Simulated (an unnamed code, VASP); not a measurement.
# Cross-check of Ge (Germanium) between VASP and the unnamed code, part 2 of 3

Aim: how closely do two programs agree when they are given the same cell, functional and k mesh? The cell is taken from a series of runs on this material, whose earlier steps may have relaxed, scaled, displaced or heated it; both programs get it as it stands.

VASP 6.6.1 and the unnamed code.

So far: Starting point; the unnamed code: single point, r2SCAN, spin-orbit coupling, pair 1.

### 3. VASP: single point, r2SCAN, spin-orbit coupling, pair 1

Level of this step: r2SCAN, spin-orbit coupling; plane waves and PAW (Ge_d) (VASP).

The same cell, functional, mesh and smearing now go to VASP, with its own data sets.

Lines of VASP's logs that name or quote its potential files are left out.

Input file INCAR:

```
SYSTEM = Ge
PREC = Accurate
ENCUT = 450
EDIFF = 1E-06
NELM = 200
ISMEAR = 0
SIGMA = 0.01
LREAL = .FALSE.
ALGO = Normal
METAGGA = R2SCAN
LASPH = .TRUE.
LNONCOLLINEAR = .TRUE.
MAGMOM = 0 0 0 0 0 0
NBANDS = 40
GGA_COMPAT = .FALSE.
LSORBIT = .TRUE.
LORBIT = 11
LWAVE = .FALSE.
LCHARG = .FALSE.
ISIF = 2
EFERMI = MIDGAP
LMIXTAU = .TRUE.
KPAR = 2
```

Input file POSCAR:

```
Ge
1.0
    0.0126956037      2.8341728865      2.8341728865
    2.8341728865      0.0126956037      2.8341728865
    2.8341728865      2.8341728865      0.0126956037
Ge
2
Direct
    0.5002781976      0.5002781976      0.5002781976
    0.7497218024      0.7497218024      0.7497218024
```

Input file KPOINTS:

```
Automatic mesh
0
Gamma
8 8 8
0 0 0
```

PAW data sets: Ge_d (PBE family, release 64).

On the command line:

```sh
mpirun -np 2 vasp_ncl
```

Numbers of over 12 decimals in the logs are rounded to 6 here.

The program printed:

```text
[banner, memory and clock lines left out]
running    2 mpi-ranks, on    1 nodes
 distrk:  each k-point on    1 cores,    2 groups
 distr:  one band on    1 cores,    1 groups

 POSCAR found type information on POSCAR Ge
 POSCAR found :  1 types and       2 ions
|                                                                             |
|               ----> ADVICE to this user running VASP <----                  |
|                                                                             |
|     You enforced a specific xc type in the INCAR file but a different       |
|     [... a line on the potential file left out ...]
|     I HOPE YOU KNOW WHAT YOU ARE DOING!                                     |
|                                                                             |

 LDA part: xc-table for (None), standard interpolation
 POSCAR, INCAR and KPOINTS ok, starting setup
 FFT: planning ... GRIDC
 FFT: planning ... GRID_SOFT
 FFT: planning ... GRID
 WAVECAR not read
 entering main loop
       N       E                     dE             d eps       ncg     rms          rms(c)
DAV:   1     0.241198084205E+03    0.24120E+03   -0.12904E+04  6480   0.369E+03
DAV:   2     0.174734523933E+02   -0.22372E+03   -0.21412E+03  5200   0.844E+02
DAV:   3    -0.277084770966E+02   -0.45182E+02   -0.44635E+02  5768   0.197E+02
DAV:   4    -0.303858102394E+02   -0.26773E+01   -0.26736E+01  6008   0.569E+01
DAV:   5    -0.304424967514E+02   -0.56687E-01   -0.56684E-01  5728   0.937E+00    0.339E+00
DAV:   6    -0.277473464674E+02    0.26952E+01   -0.35247E-01  5880   0.103E+01    0.196E+00
DAV:   7    -0.275797072419E+02    0.16764E+00   -0.28822E-01  6760   0.831E+00    0.408E-01
DAV:   8    -0.277536521726E+02   -0.17394E+00   -0.12037E-01  5568   0.472E+00    0.133E-01
DAV:   9    -0.277437270822E+02    0.99251E-02   -0.58084E-03  5728   0.879E-01    0.111E-01
DAV:  10    -0.277446154165E+02   -0.88833E-03   -0.46915E-04  6504   0.356E-01    0.837E-02
DAV:  11    -0.277458918773E+02   -0.12765E-02   -0.35019E-03  6624   0.952E-01    0.220E-02
DAV:  12    -0.277467654672E+02   -0.87359E-03   -0.33576E-04  5408   0.232E-01    0.147E-02
DAV:  13    -0.277467581648E+02    0.73024E-05   -0.16603E-05  5984   0.456E-02    0.118E-02
DAV:  14    -0.277468178745E+02   -0.59710E-04   -0.22592E-05  6480   0.814E-02    0.260E-03
DAV:  15    -0.277468257102E+02   -0.78357E-05   -0.11094E-05  5568   0.285E-02    0.150E-03
DAV:  16    -0.277468326545E+02   -0.69443E-05   -0.11729E-06  4528   0.117E-02    0.114E-03
DAV:  17    -0.277468361858E+02   -0.35313E-05   -0.33249E-07  4080   0.561E-03    0.368E-04
DAV:  18    -0.277468370953E+02   -0.90947E-06   -0.22418E-07  3792   0.449E-03
   1 F= -.27746837E+02 E0= -.27746837E+02  d E =-.980367-100  mag=    -0.0000     0.0000     0.0000
```

Parts of OUTCAR (step 3):

```text
ion  position               nearest neighbor table
   1  0.500  0.500  0.500-   2 2.45   2 2.45   2 2.45   2 2.45
   2  0.750  0.750  0.750-   1 2.45   1 2.45   1 2.45   1 2.45

  LATTYP: Found a trigonal (rhomboedric) cell.
 ALAT       =     4.0081458406
 COS(alpha) =     0.5044744127

 Subroutine GETGRP returns: Found 12 space group operations
 (whereof  6 operations were pure point group operations)

The static configuration has the point symmetry C_3v.
 The point group associated with its full space group is D_3d.

 Found     65 irreducible k-points:

   k-points           NKPTS =     65   k-points in BZ     NKDIM =     65   number of bands    NBANDS=     40

   dimension x,y,z NGX =    28 NGY =   28 NGZ =   28
   dimension x,y,z NGXF=    56 NGYF=   56 NGZF=   56

   ENCUT  =  450.0 eV  33.07 Ry    5.75 a.u.   6.93  6.93  6.93*2*pi/ulx,y,z

   NELECT =      28.0000    total number of electrons

 k-points in reciprocal lattice and weights: Automatic mesh
   0.00000000  0.00000000  0.00000000       0.002
   0.12500000  0.00000000 -0.00000000       0.012
   0.25000000  0.00000000 -0.00000000       0.012
   0.37500000 -0.00000000 -0.00000000       0.012
   0.50000000  0.00000000 -0.00000000       0.006
   0.12500000  0.12500000  0.00000000       0.012
   0.25000000  0.12500000  0.00000000       0.023
   0.37500000  0.12500000  0.00000000       0.023
   0.50000000  0.12500000  0.00000000       0.023
[...]
-0.37500000  0.50000000  0.37500000       0.012
   0.50000000  0.50000000  0.50000000       0.002

 average (electrostatic) potential at core
       1 -79.4329       2 -79.4329

 E-fermi :   5.0773

 k-point     1 :       0.0000    0.0000    0.0000
  band No.  band energies     occupation
    ...
     24       4.6172      1.00000
     25       4.8920      1.00000
     26       4.8920      1.00000
     27       4.9292      1.00000
     28       4.9292      1.00000
     29       5.2255      0.00000
     30       5.2255      0.00000
     31       7.3832      0.00000
     32       7.3832      0.00000
     33       7.5803      0.00000
    ...

 k-point     2 :       0.1250    0.0000   -0.0000
  band No.  band energies     occupation
    ...
     24       2.4826      1.00000
     25       4.3547      1.00000
     26       4.3547      1.00000
     27       4.5473      1.00000
     28       4.5473      1.00000
     29       6.1043      0.00000
     30       6.1043      0.00000
     31       7.9194      0.00000
     32       7.9194      0.00000
     33       8.0724      0.00000
    ...

 k-point     3 :       0.2500    0.0000   -0.0000
  band No.  band energies     occupation
    ...
     24      -0.0138      1.00000
     25       3.7756      1.00000
     26       3.7756      1.00000
     27       3.9628      1.00000
     28       3.9628      1.00000
     29       5.7290      0.00000
     30       5.7290      0.00000
     31       8.5990      0.00000
     32       8.5990      0.00000
     33       8.7391      0.00000
    ...

  Total        0.1165382      0.1165382      0.1165382     -0.0856462     -0.0856462     -0.0856462
  in kB        4.1285533      4.1285533      4.1285533     -3.0341531     -3.0341531     -3.0341531
  external PRESSURE =       4.1285533 kB  Pullay stress =       0.0000000 kB

  energy-cutoff  :      450.00
  volume of cell :       45.23
      direct lattice vectors                 reciprocal lattice vectors
     0.012695604  2.834172887  2.834172887    -0.177608152  0.176816109  0.176816109
     2.834172887  0.012695604  2.834172887     0.176816109 -0.177608152  0.176816109
     2.834172887  2.834172887  0.012695604     0.176816109  0.176816109 -0.177608152

 POSITION                                       TOTAL-FORCE (eV/Angst)
 -----------------------------------------------------------------------------------
      2.84210      2.84210      2.84210         0.000619      0.000619      0.000619
      4.25920      4.25920      4.25920        -0.000619     -0.000619     -0.000619
 -----------------------------------------------------------------------------------
    total drift:                               -0.000000      0.000000      0.000000

  FREE ENERGIE OF THE ION-ELECTRON SYSTEM (eV)
  ---------------------------------------------------
  free  energy   TOTEN  =       -27.7468370953 eV

  energy  without entropy=      -27.7468370953  energy(sigma->0) =      -27.74683710

 Spin-Orbit-Coupling matrix elements
 Ion:    1  E_soc:     -0.0173212
 Ion:    2  E_soc:     -0.0173212

 total charge
# of ion       s       p       d       tot
------------------------------------------
    1        1.102   1.295  10.023  12.420
    2        1.102   1.295  10.023  12.420
--------------------------------------------------
tot          2.204   2.590  20.046  24.840

 magnetization (x)
# of ion       s       p       d       tot
------------------------------------------
    1        0.000   0.000   0.000   0.000
    2        0.000  -0.000   0.000  -0.000
--------------------------------------------------
tot          0.000  -0.000   0.000  -0.000

 magnetization (y)
# of ion       s       p       d       tot
------------------------------------------
    1        0.000   0.000  -0.000  -0.000
    2       -0.000   0.000  -0.000   0.000
--------------------------------------------------
tot         -0.000   0.000  -0.000   0.000

 magnetization (z)
# of ion       s       p       d       tot
------------------------------------------
    1        0.000   0.000   0.000   0.000
    2        0.000  -0.000   0.000  -0.000
--------------------------------------------------
tot          0.000   0.000   0.000   0.000

[... 3 further parts left out ...]
```

The gap is read on the k-mesh alone, so it is an upper bound where the band edges lie off the mesh. The PAW data sets were made with PBE, which is usual practice but a small mismatch for other functionals.

### 4. Comparison

Known differences besides the potentials themselves: spin-orbit coupling enters by fully relativistic files in the unnamed code and inside the spheres in VASP; VASP keeps PBE cores, the unnamed code makes them for the functional; the cutoff is 500 eV in the unnamed code and 450 eV in VASP. Total energies have different zeros and are not compared.

The two programs side by side:

```tsv
quantity	unnamed code	VASP	difference
gap on the k mesh (eV)	0.330	0.296	+0.034
```

A gap on the mesh is an upper bound, since the band edges may lie between its points.

[end of part 2 of 3]

[Lines on the potential files, build, host, timing and source positions are cut from VASP's logs without a mark.]

[Logs are printed without paths, hosts, clocks, repeated set-up lines and the standing remarks that a program may print on its own settings, such as how far it seeks lower states.]

[Hosts, paths, dates, database ids (printed as entryN), source tags and the programs' standing remarks are cut or masked in the printed files.]

[VASP runs that did not converge can be left out without a line of their own.]
